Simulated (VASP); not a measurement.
# MgTe2Pb: what each functional gives, and what it costs, part 5 of 8

How does the gap of MgTe2Pb depend on the functional? The cell is invented: it takes the structure of a Materials Project entry for MgCdTe2 (space group 115 there), with some of its atoms replaced by other elements, volume scaled by an estimate. It may not be a known or stable phase. LASPH is on for some levels and off for others; the table marks which.

VASP 6.6.1, plane waves and PAW; the level of theory is named at each step.

Still holding for the runs below: Spin-orbit coupling is off here; with elements this heavy it splits and shifts levels by tenths of an eV or more.

So far, least gap on mesh and path (eV): step 4 (bands, level PBE, k 3×3×2) 0.890; step 7 (bands, level r2SCAN, k 3×3×2) 1.06; step 8 (bands, level TB-mBJ, k 3×3×2) 1.48; step 10 (bands, level HSE06, k 3×3×2) 1.35; step 11 (bands, level LAK, k 3×3×2) 0.998. The relaxed cell has a = 4.856, c = 6.989 Å (conventional setting).

## 12. Bands with r2SCAN50, k 3×3×2

This step: r2SCAN50; plane waves and PAW (Pb_d, Te, Mg); invented cell (VASP 6.6.1).

r2SCAN50 takes half of its exchange as exact exchange.

File INCAR:

```
SYSTEM = MgTe2Pb
PREC = Accurate
ENCUT = 400
EDIFF = 1E-06
NELM = 100
ISMEAR = 0
SIGMA = 0.02
LREAL = .FALSE.
ALGO = Normal
LHFCALC = .TRUE.
AEXX = 0.5
METAGGA = R2SCAN
LASPH = .TRUE.
NBANDS = 20
PRECFOCK = Fast
HFRCUT = -1
LORBIT = 11
LWAVE = .FALSE.
LCHARG = .FALSE.
KPAR = 2
```

File POSCAR:

```
MgTe2Pb
1.0
    4.8556872069      0.0000000000      0.0000000000
    0.0000000000      4.8556872069      0.0000000000
    0.0000000000      0.0000000000      6.9888935447
Pb Te Mg
1 2 1
Direct
    0.0000000000      0.0000000000      0.0000000000
    0.0000000000      0.5000000000      0.2884569215
    0.5000000000      0.0000000000      0.7115430785
    0.5000000000      0.5000000000      0.5000000000
```

File KPOINTS:

```
Automatic mesh
0
Gamma
3 3 2
0 0 0
```

File KPOINTS_OPT:

```
Line mode
6
Line-mode
Reciprocal
  0.00000000   0.00000000   0.00000000 GAMMA
  0.00000000   0.50000000   0.00000000 X

  0.00000000   0.50000000   0.00000000 X
  0.50000000   0.50000000   0.00000000 M

  0.50000000   0.50000000   0.00000000 M
  0.00000000   0.00000000   0.00000000 GAMMA

  0.00000000   0.00000000   0.00000000 GAMMA
  0.00000000   0.00000000   0.50000000 Z

  0.00000000   0.00000000   0.50000000 Z
  0.00000000   0.50000000   0.50000000 R

  0.00000000   0.50000000   0.50000000 R
  0.50000000   0.50000000   0.50000000 A

  0.50000000   0.50000000   0.50000000 A
  0.00000000   0.00000000   0.50000000 Z

  0.00000000   0.50000000   0.00000000 X
  0.00000000   0.50000000   0.50000000 R

  0.50000000   0.50000000   0.00000000 M
  0.50000000   0.50000000   0.50000000 A
```

The projector-augmented-wave data sets are Pb_d, Te and Mg (PBE family, release 64).

Command:

```sh
mpirun -np 4 vasp_std
```

Numbers of over 12 decimals in the logs are rounded to 6 here.

Output:

```text
[banner, memory and clock lines left out]
running    4 mpi-ranks, on    1 nodes
[...]
[... a notice as in an earlier step ...]

 LDA part: xc-table for (None), standard interpolation
 found WAVECAR, reading the header
 POSCAR, INCAR and KPOINTS ok, starting setup
[...]
HFRCUT set to (new)   8.913151
 reading WAVECAR
 the WAVECAR file was read successfully
 initial charge from wavefunction
 entering main loop
       N       E                     dE             d eps       ncg     rms          rms(c)
DAV:   1    -0.731369691640E+02   -0.73137E+02   -0.89521E+00   256   0.227E+01    0.385E+01
DAV:   2    -0.732981970266E+02   -0.16123E+00   -0.49523E-01   336   0.522E+00    0.308E+01
DAV:   3    -0.732911648206E+02    0.70322E-02   -0.15340E-02   284   0.980E-01    0.193E+01
DAV:   4    -0.732827806867E+02    0.83841E-02   -0.70476E-03   272   0.706E-01    0.116E+01
[...]
DAV:  10    -0.732808453695E+02    0.10330E-05   -0.35818E-05   316   0.245E-02    0.490E-01
[...]
1 F= -.73280846E+02 E0= -.73280846E+02  d E =-.547384E-20
 Start KPOINTS_OPT (optional k-point list driver)
k-point batch [1-6\54]
       N       E                     dE             ncg
DAV:   1     0.133165888365E+03   -0.14544E+04      248
DAV:   2    -0.141937465154E+04   -0.15525E+04      252
DAV:   3    -0.160720085381E+04   -0.18783E+03      288
DAV:   4    -0.161843838848E+04   -0.11238E+02      328
DAV:   5    -0.161876419167E+04   -0.32580E+00      304
DAV:   6    -0.161878083816E+04   -0.16646E-01      320
DAV:   7    -0.161878175857E+04   -0.92041E-03      316
DAV:   8    -0.161878178332E+04   -0.24749E-04      324
DAV:   9    -0.161878178419E+04   -0.87415E-06      236
[...]
k-point batch [49-54\54]
       N       E                     dE             ncg
DAV:   1     0.703339903554E+01   -0.42470E+04      240
DAV:   2    -0.147888356179E+04   -0.14859E+04      260
DAV:   3    -0.165290969777E+04   -0.17403E+03      284
DAV:   4    -0.166205891470E+04   -0.91492E+01      360
DAV:   5    -0.166227613042E+04   -0.21722E+00      300
DAV:   6    -0.166228196036E+04   -0.58299E-02      348
DAV:   7    -0.166228211469E+04   -0.15433E-03      296
DAV:   8    -0.166228211884E+04   -0.41509E-05      332
DAV:   9    -0.166228211915E+04   -0.31018E-06      196
```

Elapsed: 2.5 min, on 4 MPI ranks of Intel Xeon 6975P-C (Granite Rapids), shared host; peak memory 0.92 GiB; 9.7 min of CPU time.

OUTCAR, selected parts (step 12):

```text
 POSITION                                       TOTAL-FORCE (eV/Angst)
 -----------------------------------------------------------------------------------
      0.00000      0.00000      0.00000        -0.000000      0.000000      0.000000
      0.00000      2.42784      2.01599        -0.000000     -0.000000     -0.087835
      2.42784      0.00000      4.97290         0.000000      0.000000      0.087835
      2.42784      2.42784      3.49445        -0.000000      0.000000      0.000000
 -----------------------------------------------------------------------------------
    total drift:                                0.000006      0.000004     -0.000001

  FREE ENERGIE OF THE ION-ELECTRON SYSTEM (eV)
  ---------------------------------------------------
  free  energy   TOTEN  =       -73.2808464269 eV

  energy  without entropy=      -73.2808464269  energy(sigma->0) =      -73.28084643

[... 2 parts as in an earlier step ...]

[... 1 further part left out ...]
[key lines of the parts left out:]
E-fermi :   1.2328
```

The k-mesh is coarse for unscreened exact exchange, which converges slowly with it.

Electronic bands along the path, in eV, zero at the valence-band top; v1 is the highest filled band, c1 the lowest empty one:

```tsv
point	v4	v3	v2	v1	c1	c2	c3	c4
Γ	-2.40	-2.11	-1.77	-1.77	3.61	4.07	4.64	4.64
0.40 of the way	-3.13	-2.37	-1.87	-0.91	3.82	4.42	4.78	5.14
X	-3.51	-2.47	-2.37	-0.36	4.67	4.74	5.13	5.33
0.40 of the way	-3.46	-2.93	-2.77	-0.48	4.08	4.12	5.75	6.21
M	-3.33	-3.33	-3.00	-1.67	3.12	3.12	5.21	7.66
0.40 of the way	-3.58	-2.84	-2.73	-0.69	3.50	4.45	6.03	6.36
Γ	-2.40	-2.11	-1.77	-1.77	3.61	4.07	4.64	4.64
0.40 of the way	-3.13	-1.96	-1.96	-1.34	3.50	4.33	4.87	4.87
Z	-2.75	-2.54	-2.54	-0.66	3.21	4.99	5.15	5.37
0.40 of the way	-2.69	-2.66	-2.48	-0.77	3.90	4.74	5.13	5.29
R	-2.45	-2.41	-2.34	-2.04	3.54	4.66	5.45	5.73
0.40 of the way	-3.14	-2.73	-2.51	-0.85	4.07	4.37	6.09	6.22
A	-3.56	-3.56	-3.36	0.00	4.77	4.77	5.83	6.26
0.40 of the way	-3.65	-2.80	-2.34	-0.54	3.95	5.01	5.88	6.56
Z	-2.75	-2.54	-2.54	-0.66	3.21	4.99	5.15	5.37
jump to X	-3.51	-2.47	-2.37	-0.36	4.67	4.74	5.13	5.33
0.40 of the way	-3.05	-2.46	-2.36	-0.79	4.24	4.94	4.95	5.46
R	-2.45	-2.41	-2.34	-2.04	3.54	4.66	5.45	5.73
jump to M	-3.33	-3.33	-3.00	-1.67	3.12	3.12	5.21	7.66
0.40 of the way	-3.41	-3.41	-3.12	-1.02	3.51	3.51	5.60	6.95
A	-3.56	-3.56	-3.36	0.00	4.77	4.77	5.83	6.26
```

Of the projections kept (Pb, Te, Mg), the largest for each band there; the rest of the weight can lie on other orbitals:

```tsv
point	v4	v3	v2	v1	c1	c2	c3	c4
Γ	Te 0.70	Te 0.88	Te 0.92	Te 0.92	Pb 0.58	Te 0.49	Pb 0.72	Pb 0.72
X	Te 0.79	Te 0.94	Te 0.82	Te 0.77	Pb 0.64	Te 0.51	Pb 0.73	Te 0.53
M	Te 0.81	Te 0.81	Te 0.93	Te 0.75	Pb 0.58	Pb 0.58	Mg 0.54	Pb 0.54
Γ	Te 0.70	Te 0.88	Te 0.92	Te 0.92	Pb 0.58	Te 0.49	Pb 0.72	Pb 0.72
Z	Te 0.93	Te 0.81	Te 0.81	Te 0.78	Pb 0.71	Mg 0.49	Te 0.65	Pb 0.65
R	Te 0.94	Te 0.89	Te 0.83	Te 0.77	Te 0.39	Pb 0.73	Pb 0.61	Te 0.39
```

The electronic bands as a text plot (rows in eV, shown from -8.0 to 4.6 only):

```
    4.4 |+++ ++ ++      ++++  ++++        +++++ ++       +      +
    3.9 |++++    +++      +++++      +++  ++      +++++   ++   +
    3.3 |           ++++++     ++++++   ++             ++   +++
    2.8 |
    2.3 |
    1.7 |
    1.2 |
    0.7 |
    0.2 |                                      *
   -0.4 |   ******        **       **       *** *******  *     **
   -0.9 |  *      **    **  **   **  *     *           **     *
   -1.4 | *         ****        *     *   *               *  *
   -1.9 |******             ******     ***                 **
   -2.5 |* * ****         **  *   **********      ***********
   -3.0 | ***    *********  ** **************** ****  ***  *****
   -3.5 |*** ******************* **        *********** ****  ****
   -4.0 |  *******        **       ***      ********  *  *    ***
   -4.6 |    *****      **            *           ****   *
   -5.1 |         ******               ***********        *******
   -5.6 |
   -6.2 |
   -6.7 |
   -7.2 |
   -7.7 |
         Γ     X     M        Γ   Z      R     A       Z|X R|M  A
```

The gap is 3.12 eV, indirect, from A to M. Against PBE that is +2.23 eV; this run took 7.0 times the core time, on fewer points of the path.

## 13. Bands with B3LYP, k 3×3×2

This step: B3LYP; plane waves and PAW (Pb_d, Te, Mg); invented cell (VASP 6.6.1).

B3LYP, with a fifth of exact exchange, was fitted to molecules.

INCAR, as its differences from that of step 12:

```diff
@@ -10,4 +10,7 @@
 LHFCALC = .TRUE.
-AEXX = 0.5
-METAGGA = R2SCAN
+AEXX = 0.2
+GGA = B3
+AGGAX = 0.72
+AGGAC = 0.81
+ALDAC = 0.19
 LASPH = .TRUE.
```

POSCAR is that of step 12.

KPOINTS is that of step 12.

KPOINTS_OPT is that of step 12.

Command:

```sh
mpirun -np 4 vasp_std
```

Output:

```text
[banner, memory and clock lines left out]
running    4 mpi-ranks, on    1 nodes
[...]
[... a notice as in an earlier step ...]

 LDA part: xc-table for (Slater(with rela. corr.)+VWN3), standard interpolation
 found WAVECAR, reading the header
 POSCAR, INCAR and KPOINTS ok, starting setup
[...]
HFRCUT set to (new)   8.913151
 reading WAVECAR
 the WAVECAR file was read successfully
 initial charge from wavefunction
 entering main loop
       N       E                     dE             d eps       ncg     rms          rms(c)
DAV:   1    -0.150094720773E+02   -0.15009E+02   -0.13218E+00   240   0.667E+00    0.882E+00
DAV:   2    -0.150140193656E+02   -0.45473E-02   -0.37737E-02   284   0.167E+00    0.570E+00
DAV:   3    -0.150108464928E+02    0.31729E-02   -0.10068E-02   292   0.622E-01    0.357E+00
DAV:   4    -0.150109986058E+02   -0.15211E-03   -0.29421E-03   296   0.231E-01    0.222E+00
[...]
DAV:   8    -0.150110222741E+02   -0.18287E-05   -0.46163E-06   268   0.101E-02    0.285E-01
[...]
DAV:  10    -0.150110241197E+02   -0.73624E-06   -0.45697E-07   156   0.482E-03
   1 F= -.15011024E+02 E0= -.15011024E+02  d E =-.750094E-15
 Start KPOINTS_OPT (optional k-point list driver)
k-point batch [1-6\54]
       N       E                     dE             ncg
DAV:   1     0.188632341887E+03   -0.13989E+04      248
DAV:   2    -0.107358958193E+04   -0.12622E+04      248
DAV:   3    -0.121195292059E+04   -0.13836E+03      308
DAV:   4    -0.121880316190E+04   -0.68502E+01      312
DAV:   5    -0.121895189126E+04   -0.14873E+00      324
DAV:   6    -0.121895687203E+04   -0.49808E-02      364
DAV:   7    -0.121895693535E+04   -0.63324E-04      324
DAV:   8    -0.121895693651E+04   -0.11565E-05      268
DAV:   9    -0.121895693661E+04   -0.10184E-06      192
[...]
k-point batch [49-54\54]
       N       E                     dE             ncg
DAV:   1     0.943413357034E+02   -0.41597E+04      240
DAV:   2    -0.112714202013E+04   -0.12215E+04      264
DAV:   3    -0.125150824694E+04   -0.12437E+03      292
DAV:   4    -0.125679109203E+04   -0.52828E+01      336
DAV:   5    -0.125692975766E+04   -0.13867E+00      328
DAV:   6    -0.125693405430E+04   -0.42966E-02      344
DAV:   7    -0.125693411426E+04   -0.59961E-04      328
DAV:   8    -0.125693411520E+04   -0.94293E-06      248
```

Run time: 2 min. Hardware: 4 MPI ranks; peak memory 0.84 GiB.

OUTCAR, selected parts (step 13):

```text
 POSITION                                       TOTAL-FORCE (eV/Angst)
 -----------------------------------------------------------------------------------
      0.00000      0.00000      0.00000        -0.000000      0.000000      0.000000
      0.00000      2.42784      2.01599         0.000000      0.000000      0.015391
      2.42784      0.00000      4.97290         0.000000      0.000000     -0.015391
      2.42784      2.42784      3.49445         0.000000     -0.000000      0.000000
 -----------------------------------------------------------------------------------
    total drift:                               -0.000002     -0.000002     -0.000000

  FREE ENERGIE OF THE ION-ELECTRON SYSTEM (eV)
  ---------------------------------------------------
  free  energy   TOTEN  =       -15.0110241197 eV

  energy  without entropy=      -15.0110241197  energy(sigma->0) =      -15.01102412

[... 2 parts as in an earlier step ...]

[... 1 further part left out ...]
[key lines of the parts left out:]
E-fermi :   2.3306
```

The electronic bands at the labelled points (eV, zero at the valence-band top; v1 is the highest filled band, c1 the lowest empty one):

```tsv
point	v4	v3	v2	v1	c1	c2	c3	c4
Γ	-2.19	-1.81	-1.45	-1.45	2.26	2.62	3.04	3.04
0.40 of the way	-2.66	-2.05	-1.54	-0.83	2.43	2.99	3.16	3.49
X	-3.04	-2.08	-2.00	-0.34	3.19	3.20	3.45	3.68
0.40 of the way	-2.98	-2.51	-2.39	-0.45	2.62	2.68	4.16	4.47
M	-2.86	-2.86	-2.55	-1.41	1.80	1.80	3.75	5.72
0.40 of the way	-3.08	-2.45	-2.35	-0.64	2.12	2.97	4.35	4.68
Γ	-2.19	-1.81	-1.45	-1.45	2.26	2.62	3.04	3.04
0.40 of the way	-2.71	-1.63	-1.63	-1.21	2.15	2.84	3.25	3.25
Z	-2.32	-2.15	-2.15	-0.59	1.86	3.32	3.68	3.68
0.40 of the way	-2.32	-2.24	-2.09	-0.71	2.45	3.15	3.48	3.73
R	-2.06	-2.04	-1.96	-1.77	2.04	3.07	3.84	4.07
0.40 of the way	-2.73	-2.35	-2.12	-0.76	2.54	2.86	4.38	4.72
A	-3.07	-3.07	-2.85	0.00	3.19	3.19	4.21	4.85
0.40 of the way	-3.16	-2.41	-2.00	-0.50	2.44	3.40	4.21	5.11
Z	-2.32	-2.15	-2.15	-0.59	1.86	3.32	3.68	3.68
jump to X	-3.04	-2.08	-2.00	-0.34	3.19	3.20	3.45	3.68
0.40 of the way	-2.64	-2.07	-1.99	-0.72	2.72	3.30	3.42	3.84
R	-2.06	-2.04	-1.96	-1.77	2.04	3.07	3.84	4.07
jump to M	-2.86	-2.86	-2.55	-1.41	1.80	1.80	3.75	5.72
0.40 of the way	-2.93	-2.93	-2.65	-0.88	2.15	2.15	4.08	5.18
A	-3.07	-3.07	-2.85	0.00	3.19	3.19	4.21	4.85
```

Of the projections kept (Pb, Te, Mg), the largest for each band there; the rest of the weight can lie on other orbitals:

```tsv
point	v4	v3	v2	v1	c1	c2	c3	c4
Γ	Te 0.70	Te 0.85	Te 0.91	Te 0.91	Pb 0.60	Te 0.48	Pb 0.72	Pb 0.72
X	Te 0.75	Te 0.93	Te 0.79	Te 0.78	Pb 0.64	Te 0.50	Pb 0.72	Te 0.51
M	Te 0.78	Te 0.78	Te 0.92	Te 0.77	Pb 0.59	Pb 0.59	Mg 0.52	Pb 0.55
Γ	Te 0.70	Te 0.85	Te 0.91	Te 0.91	Pb 0.60	Te 0.48	Pb 0.72	Pb 0.72
Z	Te 0.92	Te 0.77	Te 0.77	Te 0.79	Pb 0.73	Mg 0.49	Pb 0.64	Pb 0.64
R	Te 0.93	Te 0.87	Te 0.79	Te 0.79	Te 0.37	Pb 0.73	Pb 0.61	Te 0.39
```

The electronic bands as a text plot (rows in eV, shown from -8.0 to 3.0 only):

```
    2.8 |+++ ++ ++      ++  +++++         +++   ++              +
    2.3 |++++     ++  +++++++++++    +++  ++      +++++   ++  ++
    1.9 |           ++++         ++++   ++             ++   ++
    1.4 |
    1.0 |
    0.5 |
    0.0 |                                    *****              *
   -0.4 |   ******        **      ***       *     ********     *
   -0.9 |  *      **    **  **   *   **    *                  *
   -1.3 |***        ****      ***      *  *               ** *
   -1.8 |** ****          ********     ****       ****   ****
   -2.3 |* *******      ****  **  ***********     ***********
   -2.7 |******  *******    ******    *   ********  ***  *** ****
   -3.2 | **   ***************   ****      *********   ***   ****
   -3.6 |   ****                     *      ******  ***        **
   -4.1 |    *******    **            *           **     *
   -4.6 |           ****               ***********        *******
   -5.0 |
   -5.5 |
   -5.9 |
   -6.4 |
   -6.9 |
   -7.3 |
   -7.8 |
         Γ     X     M        Γ   Z      R     A       Z|X R|M  A
```

The gap is 1.80 eV, indirect, from A to M. Against PBE that is +0.91 eV; this run took 5.9 times the core time, on fewer points of the path.

[end of part 5 of 8]

[Lines on the potential files, build, host, timing and source positions are cut from VASP's logs without a mark.]

[Logs are printed without paths, hosts, clocks, repeated set-up lines and the standing remarks that a program may print on its own settings, such as how far it seeks lower states.]

[Hosts, paths, dates, database ids (printed as entryN), source tags and the programs' standing remarks are cut or masked in the printed files.]

[A measured line is paired with the nearest computed mode of its activity, which favours agreement.]

[In band tables of VASP the shares of atoms and orbitals are scaled to a sum of 1 inside the atoms' spheres.]
